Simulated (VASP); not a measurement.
# VClO (Pmmn) in VASP: relaxation of the atoms with PBEsol+U

Aim: the relaxation of the atoms of VClO with PBEsol+U.

Program: VASP 6.6.1. These are calculated values, not measurements. Logs are shortened: lines on timing, memory, paths and dates and some standing lists are left out, and cuts for length are marked.

### 1 The cell of the first run

It takes space group Pmmn (No. 59, orthorhombic). Conventional cell: a = 3.300 Å, b = 3.780 Å, c = 7.910 Å, α = 90.00°, β = 90.00°, γ = 90.00°. V (site symmetry mm2) has 4 O at 1.97 to 2.08 Å and 2 Cl at 2.36 Å within 2.6 Å. Within 3.1 Å of Cl (site symmetry mm2) lie 2 V at 2.36 Å and 1 O at 2.96 Å. Within 2.7 Å of O (site symmetry mm2) lie 4 V at 1.97 to 2.08 Å and 4 O at 2.61 Å.

### 2 Relaxation of the atoms, PBEsol+U, collinear spin, ferromagnetic start

Input file INCAR:

```
PREC = Accurate ; ENCUT = 520
EDIFF = 1E-6 ; ISMEAR = -1
SIGMA = 0.02 ; LREAL = F
LASPH = T ; NELM = 150
ALGO = Normal ; ISIF = 2
LWAVE = F ; LCHARG = F
ISPIN = 2 ; MAGMOM = 2 2 0 0 0 0
LORBIT = 11 ; LMAXMIX = 4
LDAU = T ; LDAUTYPE = 2
LDAUL = 2 -1 -1 ; LDAUU = 3.25 0 0
LDAUJ = 0 0 0 ; LDAUPRINT = 1
GGA = PS ; IBRION = 2
NSW = 60 ; EDIFFG = -0.03
KPAR = 4
```

Input file KPOINTS:

```
regular mesh
0
Gamma
  6 5 3
```

Input file POSCAR:

```
VClO
1.0
    3.3000000000      0.0000000000      0.0000000000
    0.0000000000      3.7800000000      0.0000000000
    0.0000000000      0.0000000000      7.9100000000
V Cl O
2 2 2
Direct
    0.5000000000      0.0000000000      0.8852000000
    0.0000000000      0.5000000000      0.1148000000
    0.0000000000      0.0000000000      0.6721000000
    0.5000000000      0.5000000000      0.3279000000
    0.0000000000      0.0000000000      0.0458000000
    0.5000000000      0.5000000000      0.9542000000
```

Potentials or basis: VASP PAW PBE potentials, release 64 (V_sv, Cl, O).

Started as:

```console
$ cat potpaw_PBE.64/V_sv/POTCAR potpaw_PBE.64/Cl/POTCAR potpaw_PBE.64/O/POTCAR > POTCAR
$ mpirun -np 4 vasp_std > vasp.out
```

OUTCAR:

```text
PREC = Accurate
   ENCUT = 520
   EDIFF = 1E-6
   ISMEAR = -1
   LREAL = F
   LASPH = T
   NELM = 150
   ISIF = 2
   ISPIN = 2
   LORBIT = 11
   GGA = PS
   IBRION = 2
   NSW = 60
   EDIFFG = -0.03

 ion  position               nearest neighbor table
   1  0.500  0.000  0.885-   6 1.97   6 1.97   5 2.08   5 2.08   3 2.36   3 2.36
   2  0.000  0.500  0.115-   5 1.97   5 1.97   6 2.08   6 2.08   4 2.36   4 2.36
   3  0.000  0.000  0.672-   1 2.36   1 2.36
   4  0.500  0.500  0.328-   2 2.36   2 2.36
   5  0.000  0.000  0.046-   2 1.97   2 1.97   1 2.08   1 2.08
   6  0.500  0.500  0.954-   1 1.97   1 1.97   2 2.08   2 2.08

  LATTYP: Found a simple orthorhombic cell.
 ALAT       =     3.3000000000
 B/A-ratio  =     1.1454545455
 C/A-ratio  =     2.3969696970

  Lattice vectors:

 A1 = (   3.3000000000,   0.0000000000,   0.0000000000)
 A2 = (   0.0000000000,   3.7800000000,   0.0000000000)
 A3 = (   0.0000000000,   0.0000000000,   7.9100000000)

Analysis of symmetry for initial positions (statically):
=====================================================================
 Subroutine PRICEL returns:
 Original cell was already a primitive cell.

 Routine SETGRP: Setting up the symmetry group for a
 simple orthorhombic supercell.

 Subroutine GETGRP returns: Found  8 space group operations
 (whereof  4 operations were pure point group operations)
 out of a pool of  8 trial point group operations.

The static configuration has the point symmetry C_2v.
 The point group associated with its full space group is D_2h.

Analysis of symmetry for dynamics (positions and initial velocities):
=====================================================================
 Subroutine PRICEL returns:
 Original cell was already a primitive cell.

 Routine SETGRP: Setting up the symmetry group for a
 simple orthorhombic supercell.

 Subroutine GETGRP returns: Found  8 space group operations
 (whereof  4 operations were pure point group operations)
 out of a pool of  8 trial point group operations.

The dynamic configuration has the point symmetry C_2v.
 The point group associated with its full space group is D_2h.

Analysis of structural, dynamic, and magnetic symmetry:
=====================================================================
 Subroutine PRICEL returns:
 Original cell was already a primitive cell.

 Routine SETGRP: Setting up the symmetry group for a
 simple orthorhombic supercell.

 Subroutine GETGRP returns: Found  8 space group operations
 (whereof  4 operations were pure point group operations)
 out of a pool of  8 trial point group operations.

The overall configuration has the point symmetry C_2v.
 The point group associated with its full space group is D_2h.

 Subroutine INISYM returns: Found  8 space group operations
 (whereof  4 operations are pure point group operations),
 and found     1 'primitive' translations

----------------------------------------------------------------------------------------

                                     Primitive cell

  volume of cell :      98.6693

  direct lattice vectors                    reciprocal lattice vectors
     3.300000000  0.000000000  0.000000000     0.303030303  0.000000000  0.000000000
     0.000000000  3.780000000  0.000000000     0.000000000  0.264550265  0.000000000
     0.000000000  0.000000000  7.910000000     0.000000000  0.000000000  0.126422250

  length of vectors
     3.300000000  3.780000000  7.910000000     0.303030303  0.264550265  0.126422250

  position of ions in fractional coordinates (direct lattice)
     0.500000000  0.000000000  0.885200000
     0.000000000  0.500000000  0.114800000
[... 144 lines left out ...]
  -------------------------------------------------------------------------------------
  Total        1.8236472      2.0164013      1.7698945      0.0000000      0.0000000      0.0000000
  in kB       29.6120991     32.7420101     28.7392710      0.0000000      0.0000000      0.0000000
  external PRESSURE =      30.3644601 kB  Pullay stress =       0.0000000 kB
[... 181 lines left out ...]
  FREE ENERGIE OF THE ION-ELECTRON SYSTEM (eV)
  ---------------------------------------------------
  free  energy   TOTEN  =       -40.5190637884 eV

  energy  without entropy=      -40.5190637884  energy(sigma->0) =      -40.51906379

atom =   1  type =  1  l = 2

 onsite density matrix

spin component  1

  0.9212  0.0000  0.0000  0.0000  0.0000
  0.0000  0.1080  0.0000  0.0000  0.0000
  0.0000  0.0000  0.8534  0.0000 -0.1912
  0.0000  0.0000  0.0000  0.2229  0.0000
  0.0000  0.0000 -0.1912  0.0000  0.2912

spin component  2

  0.0450  0.0000  0.0000  0.0000  0.0000
  0.0000  0.0778  0.0000  0.0000  0.0000
  0.0000  0.0000  0.0657  0.0000  0.0570
  0.0000  0.0000  0.0000  0.1659  0.0000
  0.0000  0.0000  0.0570  0.0000  0.1626

 occupancies and eigenvectors

  o =  0.0393  v =  0.0000  0.0000  0.0000  0.0000  0.0000  0.0000  0.0000 -0.9077  0.0000  0.4196      0.0000  0.0000  0.0000  0.0000  0.0000  0.0000  0.0000  0.0000  0.0000  0.0000
  o =  0.0450  v =  0.0000  0.0000  0.0000  0.0000  0.0000  1.0000  0.0000  0.0000  0.0000  0.0000      0.0000  0.0000  0.0000  0.0000  0.0000  0.0000  0.0000  0.0000  0.0000  0.0000
  o =  0.0778  v =  0.0000  0.0000  0.0000  0.0000  0.0000  0.0000  1.0000  0.0000  0.0000  0.0000      0.0000  0.0000  0.0000  0.0000  0.0000  0.0000  0.0000  0.0000  0.0000  0.0000
  o =  0.1080  v =  0.0000  1.0000  0.0000  0.0000  0.0000  0.0000  0.0000  0.0000  0.0000  0.0000      0.0000  0.0000  0.0000  0.0000  0.0000  0.0000  0.0000  0.0000  0.0000  0.0000
  o =  0.1659  v =  0.0000  0.0000  0.0000  0.0000  0.0000  0.0000  0.0000  0.0000 -1.0000  0.0000      0.0000  0.0000  0.0000  0.0000  0.0000  0.0000  0.0000  0.0000  0.0000  0.0000
  o =  0.1890  v =  0.0000  0.0000  0.0000  0.0000  0.0000  0.0000  0.0000 -0.4196  0.0000 -0.9077      0.0000  0.0000  0.0000  0.0000  0.0000  0.0000  0.0000  0.0000  0.0000  0.0000
  o =  0.2229  v =  0.0000  0.0000  0.0000  1.0000  0.0000  0.0000  0.0000  0.0000  0.0000  0.0000      0.0000  0.0000  0.0000  0.0000  0.0000  0.0000  0.0000  0.0000  0.0000  0.0000
  o =  0.2324  v =  0.0000  0.0000 -0.2943  0.0000 -0.9557  0.0000  0.0000  0.0000  0.0000  0.0000      0.0000  0.0000  0.0000  0.0000  0.0000  0.0000  0.0000  0.0000  0.0000  0.0000
  o =  0.9123  v =  0.0000  0.0000 -0.9557  0.0000  0.2943  0.0000  0.0000  0.0000  0.0000  0.0000      0.0000  0.0000  0.0000  0.0000  0.0000  0.0000  0.0000  0.0000  0.0000  0.0000
  o =  0.9212  v =  1.0000  0.0000  0.0000  0.0000  0.0000  0.0000  0.0000  0.0000  0.0000  0.0000      0.0000  0.0000  0.0000  0.0000  0.0000  0.0000  0.0000  0.0000  0.0000  0.0000

atom =   2  type =  1  l = 2

 onsite density matrix

spin component  1

  0.9212  0.0000  0.0000  0.0000  0.0000
  0.0000  0.1080  0.0000  0.0000  0.0000
  0.0000  0.0000  0.8534  0.0000 -0.1912
  0.0000  0.0000  0.0000  0.2229  0.0000
  0.0000  0.0000 -0.1912  0.0000  0.2912

spin component  2

  0.0450  0.0000  0.0000  0.0000  0.0000
  0.0000  0.0778  0.0000  0.0000  0.0000
  0.0000  0.0000  0.0657  0.0000  0.0570
  0.0000  0.0000  0.0000  0.1659  0.0000
  0.0000  0.0000  0.0570  0.0000  0.1626

 occupancies and eigenvectors

  o =  0.0393  v =  0.0000  0.0000  0.0000  0.0000  0.0000  0.0000  0.0000 -0.9077  0.0000  0.4196      0.0000  0.0000  0.0000  0.0000  0.0000  0.0000  0.0000  0.0000  0.0000  0.0000
  o =  0.0450  v =  0.0000  0.0000  0.0000  0.0000  0.0000  1.0000  0.0000  0.0000  0.0000  0.0000      0.0000  0.0000  0.0000  0.0000  0.0000  0.0000  0.0000  0.0000  0.0000  0.0000
  o =  0.0778  v =  0.0000  0.0000  0.0000  0.0000  0.0000  0.0000  1.0000  0.0000  0.0000  0.0000      0.0000  0.0000  0.0000  0.0000  0.0000  0.0000  0.0000  0.0000  0.0000  0.0000
  o =  0.1080  v =  0.0000  1.0000  0.0000  0.0000  0.0000  0.0000  0.0000  0.0000  0.0000  0.0000      0.0000  0.0000  0.0000  0.0000  0.0000  0.0000  0.0000  0.0000  0.0000  0.0000
  o =  0.1659  v =  0.0000  0.0000  0.0000  0.0000  0.0000  0.0000  0.0000  0.0000 -1.0000  0.0000      0.0000  0.0000  0.0000  0.0000  0.0000  0.0000  0.0000  0.0000  0.0000  0.0000
  o =  0.1890  v =  0.0000  0.0000  0.0000  0.0000  0.0000  0.0000  0.0000 -0.4196  0.0000 -0.9077      0.0000  0.0000  0.0000  0.0000  0.0000  0.0000  0.0000  0.0000  0.0000  0.0000
  o =  0.2229  v =  0.0000  0.0000 -0.0000  1.0000 -0.0000  0.0000  0.0000  0.0000  0.0000  0.0000      0.0000  0.0000  0.0000  0.0000  0.0000  0.0000  0.0000  0.0000  0.0000  0.0000
  o =  0.2324  v =  0.0000  0.0000 -0.2943 -0.0000 -0.9557  0.0000  0.0000  0.0000  0.0000  0.0000      0.0000  0.0000  0.0000  0.0000  0.0000  0.0000  0.0000  0.0000  0.0000  0.0000
  o =  0.9123  v =  0.0000  0.0000 -0.9557  0.0000  0.2943  0.0000  0.0000  0.0000  0.0000  0.0000      0.0000  0.0000  0.0000  0.0000  0.0000  0.0000  0.0000  0.0000  0.0000  0.0000
  o =  0.9212  v =  1.0000  0.0000  0.0000  0.0000  0.0000  0.0000  0.0000  0.0000  0.0000  0.0000      0.0000  0.0000  0.0000  0.0000  0.0000  0.0000  0.0000  0.0000  0.0000  0.0000

--------------------------------------- Ionic step        6  -------------------------------------------

 number of electron      51.9999998 magnetization       4.0000007

 Free energy of the ion-electron system (eV)
  ---------------------------------------------------
  ext. energy  EPLUGINS =         0.00000000
  ---------------------------------------------------
  free energy    TOTEN  =       -40.51955026 eV

  energy without entropy =      -40.51955026  energy(sigma->0) =      -40.51955026

 E-fermi :   3.9804     XC(G=0):  -9.9638

 val. band max:        3.4746227282   @ k =   0.5000   0.4000   0.0000
 cond. band min:       4.9085185269   @ k =   0.5000   0.4000   0.3333
 fundamental gap:      1.4338957987
 Fermi energy:         3.9803532766

 spin component 1

 k-point     1 :       0.0000    0.0000    0.0000
  band No.  band energies     occupation
      1     -61.3253      1.00000
      2     -61.3037      1.00000
      3     -35.4267      1.00000
      4     -35.4066      1.00000
      5     -35.3400      1.00000
      6     -35.3308      1.00000
[... 853 lines left out ...]
     32       6.9633      0.00000
     33       7.5789      0.00000
 Fermi energy:         3.9803532766

 spin component 2

 k-point     1 :       0.0000    0.0000    0.0000
  band No.  band energies     occupation
      1     -59.4276      1.00000
      2     -59.4042      1.00000
      3     -33.7765      1.00000
      4     -33.6945      1.00000
      5     -33.6672      1.00000
      6     -33.5692      1.00000
[... 886 lines left out ...]
  FREE ENERGIE OF THE ION-ELECTRON SYSTEM (eV)
  ---------------------------------------------------
  free  energy   TOTEN  =       -40.5195502618 eV

  energy  without entropy=      -40.5195502618  energy(sigma->0) =      -40.51955026

 reached required accuracy - stopping structural energy minimisation

 total charge

# of ion       s       p       d       tot
------------------------------------------
    1        2.229   6.221   2.887  11.337
    2        2.229   6.221   2.887  11.337
    3        1.592   3.529   0.000   5.121
    4        1.592   3.529   0.000   5.121
    5        1.553   3.509   0.000   5.061
    6        1.553   3.509   0.000   5.061
--------------------------------------------------
tot         10.746  26.517   5.774  43.038

 magnetization (x)

# of ion       s       p       d       tot
------------------------------------------
    1        0.020   0.015   1.874   1.909
    2        0.020   0.015   1.874   1.909
    3       -0.000  -0.016   0.000  -0.016
    4       -0.000  -0.016   0.000  -0.016
    5       -0.003  -0.015   0.000  -0.018
    6       -0.003  -0.015   0.000  -0.018
--------------------------------------------------
tot          0.034  -0.031   3.748   3.750
```

Wall time 94 s (4 MPI ranks of Intel Xeon 6975P-C (Granite Rapids), shared host); peak memory 0.31 GiB.

Results:

| Item | Value |
| --- | --- |
| Free energy | -40.5196 eV |
| Energy gained by relaxing | 1.7 meV/atom |
| Ionic steps | 6 |
| Pressure after relaxing | 1.6 GPa |
| Largest force after relaxing | 0.018 eV/Å |
| Band gap on the k mesh | 1.43 eV (least direct gap 1.45 eV) |
| Net moment | 4.00 μB per cell |
| Site moments | V +1.91; Cl -0.02; O -0.02 μB |
| Valence electrons inside the program's atomic spheres | V 11.34; Cl 5.12; O 5.06 |

Forces in eV/Å, atoms in the order of the input:
```
V    0.000  0.000  0.014
V    0.000  0.000 -0.014
Cl   0.000  0.000 -0.009
Cl   0.000  0.000  0.009
O    0.000  0.000 -0.018
O    0.000  0.000  0.018
```

Stress tensor (GPa, compression positive):
```
1.75 0.00 0.00
0.00 2.21 0.00
0.00 0.00 0.86
```

The path:
| step | energy change (eV) | largest force (eV/Å) | pressure (GPa) |
| --- | --- | --- | --- |
| 1 | 0.0000 | 0.2392 | 3.04 |
| 2 | -0.0051 | 0.1441 | 2.58 |
| 3 | -0.0086 | 0.1118 | 1.82 |
| 4 | -0.0097 | 0.0573 | 1.63 |
| 5 | -0.0097 | 0.0593 | 1.65 |
| 6 | -0.0102 | 0.0178 | 1.61 |

Final structure:
```xyz
6
Lattice="3.3000 0.0000 0.0000 0.0000 3.7800 0.0000 0.0000 0.0000 7.9100" Properties=species:S:1:pos:R:3 pbc="T T T"
V     1.6500    0.0000    6.9839
V     0.0000    1.8900    0.9261
Cl    0.0000    0.0000    5.2791
Cl    1.6500    1.8900    2.6309
O     0.0000    0.0000    0.3591
O     1.6500    1.8900    7.5509
```

Levels at points of the mesh, in eV from the valence-band top:
Spin up:
```tsv
k point	band 26	band 27	band 28	band 29	band 30	band 31
(0.00, 0.00, 0.00)	-1.38	-0.90	-0.50	2.54	2.84	3.03
(0.50, 0.00, 0.00)	-0.43	-0.36	-0.36	2.23	2.23	3.11
```
Spin down:
```tsv
k point	band 21	band 22	band 23	band 24	band 25	band 26	band 27	band 28
(0.00, 0.00, 0.00)	-2.23	-1.99	-1.92	-1.54	3.02	3.34	3.42	3.66
(0.50, 0.00, 0.00)	-2.63	-2.63	-1.73	-1.73	3.33	3.33	3.81	3.81
```

Eigenvalues of the final occupation matrices:
| site | spin | trace | eigenvalues |
| --- | --- | --- | --- |
| site 1 d | 1 | 2.40 | 0.11 0.22 0.23 0.91 0.92 |
| site 1 d | 2 | 0.52 | 0.04 0.04 0.08 0.17 0.19 |
| site 2 d | 1 | 2.40 | 0.11 0.22 0.23 0.91 0.92 |
| site 2 d | 2 | 0.52 | 0.04 0.04 0.08 0.17 0.19 |

Caveat: the PAW data sets were made with another functional, which shifts forces and pressure a little. A k mesh can miss the band edges.
